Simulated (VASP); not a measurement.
# Tb: a series over U, part 3 of 3

Wanted: how far the results for Tb hang on the Hubbard correction. The start is a cell from a database of measured crystal structures.

VASP 6.6.1, plane waves and PAW; the level of theory is named at each step.

Still holding for the runs below: The magnetic state follows from one typed start and may not be the lowest. The k-mesh is coarse for a metal. DFT+U on an f shell has many metastable occupations, and no search among them was made.

So far, largest spin moment in the PAW sphere (μB): step 2 (series over U, start order fm, U 0, r2SCAN) 6.06; step 5 (series over U, start order AFM, U 1, r2SCAN, DFT+U) 6.08; step 7 (series over U, start order AFM, U 2, r2SCAN, DFT+U) 6.10.

## Step 9: Series over U, start order AFM, U 5

This step: r2SCAN, DFT+U (Tb f 5 eV), spin-polarised from an antiferromagnetic start; plane waves and PAW (Tb) (VASP 6.6.1).

Contents of INCAR:

```
SYSTEM = Tb
PREC = Accurate
ENCUT = 410
EDIFF = 1E-06
NELM = 150
ISMEAR = 0
SIGMA = 0.05
LREAL = .FALSE.
ALGO = Normal
METAGGA = R2SCAN
LASPH = .TRUE.
NBANDS = 30
ISPIN = 2
MAGMOM = 6 -6
LDAU = .TRUE.
LDAUTYPE = 2
LDAUL = 3
LDAUU = 5
LDAUJ = 0
LDAUPRINT = 1
LMAXMIX = 6
AMIX = 0.2
BMIX = 1E-04
AMIX_MAG = 0.8
BMIX_MAG = 1E-04
LORBIT = 11
LWAVE = .FALSE.
LCHARG = .FALSE.
NEDOS = 1200
```

Contents of POSCAR:

```
Tb
1.0
    3.6010000000      0.0000000000      0.0000000000
   -1.8005000000      3.1185574790      0.0000000000
    0.0000000000      0.0000000000      5.6936000000
Tb
2
Direct
    0.6666666667      0.3333333333      0.7500000000
    0.3333333333      0.6666666667      0.2500000000
```

Contents of KPOINTS:

```
Automatic mesh
0
Gamma
6 6 3
0 0 0
```

Potentials, in the order of the species: Tb (PBE family, release 64).

Command:

```
> mpirun -np 1 vasp_std
```

What it wrote:

```text
[... set-up lines as in an earlier step ...]
 entering main loop
       N       E                     dE             d eps       ncg     rms          rms(c)
DAV:   1     0.202293086549E+03    0.20229E+03   -0.11851E+04  2320   0.476E+03
DAV:   2    -0.245570952498E+02   -0.22685E+03   -0.20902E+03  2066   0.462E+02
DAV:   3    -0.714170495447E+02   -0.46860E+02   -0.45352E+02  2498   0.168E+02
DAV:   4    -0.806904185986E+02   -0.92734E+01   -0.92129E+01  3328   0.604E+01
[...]
DAV:  70    -0.769636431971E+02    0.39456E-05   -0.47479E-06  2176   0.348E-02    0.197E-01
DAV:  71    -0.769636448230E+02   -0.16259E-05   -0.68048E-07  1064   0.109E-02    0.157E-01
DAV:  72    -0.769636449566E+02   -0.13359E-06   -0.76685E-07  1214   0.102E-02
   1 F= -.76963645E+02 E0= -.76962390E+02  d E =-.251038E-02  mag=    -0.0000
```

The job ended after 9 min (1 MPI rank of Intel Xeon Platinum 8259CL at 2.50GHz (Skylake/Cascade Lake), shared host; peak memory 0.21 GiB).

From OUTCAR (step 9):

```text
  Total        0.0628616      0.0628616      0.4426063      0.0000000      0.0000000      0.0000000
  in kB        1.5751883      1.5751883     11.0908384      0.0000000      0.0000000      0.0000000
  external PRESSURE =       4.7470716 kB  Pullay stress =       0.0000000 kB

  FREE ENERGIE OF THE ION-ELECTRON SYSTEM (eV)
  ---------------------------------------------------
  free  energy   TOTEN  =       -76.9636449566 eV

  energy  without entropy=      -76.9611345805  energy(sigma->0) =      -76.96238977

 magnetization (x)
# of ion       s       p       d       f       tot
--------------------------------------------------
    1        0.006  -0.061   0.225   5.950   6.120
    2       -0.006   0.061  -0.225  -5.950  -6.120
--------------------------------------------------
tot          0.000   0.000   0.000   0.000   0.000

[... 3 parts as in an earlier step ...]

[... 1 further part left out ...]
[key lines of the parts left out:]
E-fermi :   3.0441
```

Energy at zero smearing: -76.96239 eV.

The run ends at a pressure of 0.47 GPa.

## Step 10: Series over U, start order fm, U 6

This step: r2SCAN, DFT+U (Tb f 6 eV), spin-polarised from a ferromagnetic start; plane waves and PAW (Tb) (VASP 6.6.1).

INCAR: that of step 9 with these lines changed.

```diff
@@ -13,8 +13,8 @@
 ISPIN = 2
-MAGMOM = 6 -6
+MAGMOM = 6 6
 LDAU = .TRUE.
-LDAUTYPE = 2
+LDAUTYPE = 4
 LDAUL = 3
-LDAUU = 5
-LDAUJ = 0
+LDAUU = 6
+LDAUJ = 0.9
 LDAUPRINT = 1
```

POSCAR is that of step 9.

KPOINTS is that of step 9.

Command:

```
> mpirun -np 1 vasp_std
```

What it wrote:

```text
[... set-up lines as in an earlier step ...]
 entering main loop
       N       E                     dE             d eps       ncg     rms          rms(c)
DAV:   1     0.204926010876E+03    0.20493E+03   -0.11965E+04  2296   0.487E+03
DAV:   2    -0.156619885281E+02   -0.22059E+03   -0.20035E+03  2212   0.409E+02
DAV:   3    -0.612652699030E+02   -0.45603E+02   -0.42933E+02  2600   0.154E+02
DAV:   4    -0.697289611198E+02   -0.84637E+01   -0.84009E+01  3300   0.549E+01
[...]
DAV:  46    -0.651777154136E+02   -0.71039E-04   -0.77323E-08   984   0.439E-03    0.191E-03
DAV:  47    -0.651777327390E+02   -0.17325E-04   -0.66648E-08   984   0.344E-03    0.329E-03
DAV:  48    -0.651777317533E+02    0.98569E-06   -0.46812E-08   984   0.317E-03
   1 F= -.65177732E+02 E0= -.65176852E+02  d E =-.175875E-02  mag=    11.9706
```

The job ended after 5.5 min (1 MPI rank; peak memory 0.21 GiB).

Parts of OUTCAR (step 10):

```text
  Total       -1.0032240     -1.0032240     -1.5282403      0.0000000      0.0000000     -0.0000000
  in kB      -25.1388061    -25.1388061    -38.2946772      0.0000000      0.0000000     -0.0000000
  external PRESSURE =     -29.5240965 kB  Pullay stress =       0.0000000 kB

  FREE ENERGIE OF THE ION-ELECTRON SYSTEM (eV)
  ---------------------------------------------------
  free  energy   TOTEN  =       -65.1777317533 eV

  energy  without entropy=      -65.1759730072  energy(sigma->0) =      -65.17685238

 magnetization (x)
# of ion       s       p       d       f       tot
--------------------------------------------------
    1        0.004   0.002   0.005   5.926   5.937
    2        0.004   0.002   0.005   5.926   5.937
--------------------------------------------------
tot          0.008   0.004   0.010  11.853  11.874

[... 3 parts as in an earlier step ...]

[... 1 further part left out ...]
[key lines of the parts left out:]
E-fermi :   2.9218
```

Energy at zero smearing: -65.17685 eV.

The run ends at a pressure of -2.95 GPa.

## Step 11: Series over U, start order AFM, U 6

This step: r2SCAN, DFT+U (Tb f 6 eV), spin-polarised from an antiferromagnetic start; plane waves and PAW (Tb) (VASP 6.6.1).

INCAR: that of step 10 with these lines changed.

```diff
@@ -13,3 +13,3 @@
 ISPIN = 2
-MAGMOM = 6 6
+MAGMOM = 6 -6
 LDAU = .TRUE.
```

POSCAR is that of step 10.

KPOINTS is that of step 10.

Command:

```
> mpirun -np 1 vasp_std
```

What it wrote:

```text
[... set-up lines as in an earlier step ...]
 entering main loop
       N       E                     dE             d eps       ncg     rms          rms(c)
DAV:   1     0.201177745623E+03    0.20118E+03   -0.11863E+04  2312   0.475E+03
DAV:   2    -0.155386038339E+02   -0.21672E+03   -0.20147E+03  2062   0.418E+02
DAV:   3    -0.590603593242E+02   -0.43522E+02   -0.41505E+02  2422   0.157E+02
DAV:   4    -0.695009715507E+02   -0.10441E+02   -0.10362E+02  3324   0.610E+01
[...]
DAV:  51    -0.651803212894E+02    0.28573E-04   -0.19750E-08   948   0.226E-03    0.102E-02
DAV:  52    -0.651803132898E+02    0.79996E-05   -0.23217E-08   948   0.225E-03    0.484E-03
DAV:  53    -0.651803127122E+02    0.57758E-06   -0.16543E-08   948   0.207E-03
   1 F= -.65180313E+02 E0= -.65178957E+02  d E =-.271110E-02  mag=    -0.0000
```

Run time: 6.3 min. Hardware: 1 MPI rank; peak memory 0.21 GiB.

OUTCAR, selected parts (step 11):

```text
  Total       -1.0090373     -1.0090373     -1.5447806      0.0000000      0.0000000      0.0000000
  in kB      -25.2844774    -25.2844774    -38.7091423      0.0000000      0.0000000      0.0000000
  external PRESSURE =     -29.7593657 kB  Pullay stress =       0.0000000 kB

 POSITION                                       TOTAL-FORCE (eV/Angst)
 -----------------------------------------------------------------------------------
      1.80050      1.03952      4.27020        -0.000000     -0.000000      0.000000
     -0.00000      2.07904      1.42340         0.000000      0.000000      0.000000
 -----------------------------------------------------------------------------------
    total drift:                               -0.000000      0.000000     -0.000000

  FREE ENERGIE OF THE ION-ELECTRON SYSTEM (eV)
  ---------------------------------------------------
  free  energy   TOTEN  =       -65.1803127122 eV

  energy  without entropy=      -65.1776016096  energy(sigma->0) =      -65.17895716

 magnetization (x)
# of ion       s       p       d       f       tot
--------------------------------------------------
    1        0.004   0.000   0.004   5.926   5.934
    2       -0.004  -0.000  -0.004  -5.926  -5.934
--------------------------------------------------
tot          0.000   0.000   0.000  -0.000  -0.000

[... 2 parts as in an earlier step ...]

[... 1 further part left out ...]
[key lines of the parts left out:]
E-fermi :   2.9082
```

Energy at zero smearing: -65.17896 eV.

The run ends at a pressure of -2.98 GPa.

## Step 12: Summary

This step: DFT+U series, r2SCAN; plane waves and PAW (VASP 6.6.1).

Derived from the runs above.

Energies at different U are not comparable. U series, by row:

```
U (eV)  J (eV)  LDAUTYPE  start  energy (eV/atom)  mean moment (μB)  gap on the mesh (eV)  pressure (GPa)
     0       0         -     fm            -38.78             6.064                     0          0.8308
     1       0         2     fm             -38.7             6.138                     0          0.7471
     1       0         2    afm            -38.69             6.078                     0         -0.3158
     2       0         2     fm            -38.64             6.154                     0          0.7655
     2       0         2    afm            -38.62             6.103                     0        -0.01444
     5       0         2    afm            -38.48              6.12                     0          0.4747
     6     0.9         4     fm            -32.59             5.937                     0          -2.952
     6     0.9         4    afm            -32.59             5.934                     0          -2.976
```

## Step 13: Outcome

```
U = 0 eV, J = 0 eV, fm start    : mean size of the moments 6.06 μB
U = 1 eV, J = 0 eV, fm start    : mean size of the moments 6.14 μB
U = 1 eV, J = 0 eV, afm start   : mean size of the moments 6.08 μB
U = 2 eV, J = 0 eV, fm start    : mean size of the moments 6.15 μB
U = 2 eV, J = 0 eV, afm start   : mean size of the moments 6.10 μB
U = 5 eV, J = 0 eV, afm start   : mean size of the moments 6.12 μB
U = 6 eV, J = 0.9 eV, fm start  : mean size of the moments 5.94 μB
U = 6 eV, J = 0.9 eV, afm start : mean size of the moments 5.93 μB
```

**Reading.** For the ferromagnetic start without J, from U = 0 to 2 eV the mean moment goes from 6.06 to 6.15 μB, the cell stays metallic, and the pressure goes from 0.8 to 0.8 GPa. A jump between neighbouring rows can also mean that the runs ended in different spin or orbital states. U acts inside the PAW spheres, so the same number means something else in a code with other projectors.

[Lines on the potential files, build, host, timing and source positions are cut from VASP's logs without a mark.]

[Logs are printed without paths, hosts, clocks, repeated set-up lines and the standing remarks that a program may print on its own settings, such as how far it seeks lower states.]

[Hosts, paths, dates, database ids (printed as entryN), source tags and the programs' standing remarks are cut or masked in the printed files.]

[Runs that stopped without an error message from VASP are left out.]

[In band tables of VASP the shares of atoms and orbitals are scaled to a sum of 1 inside the atoms' spheres.]
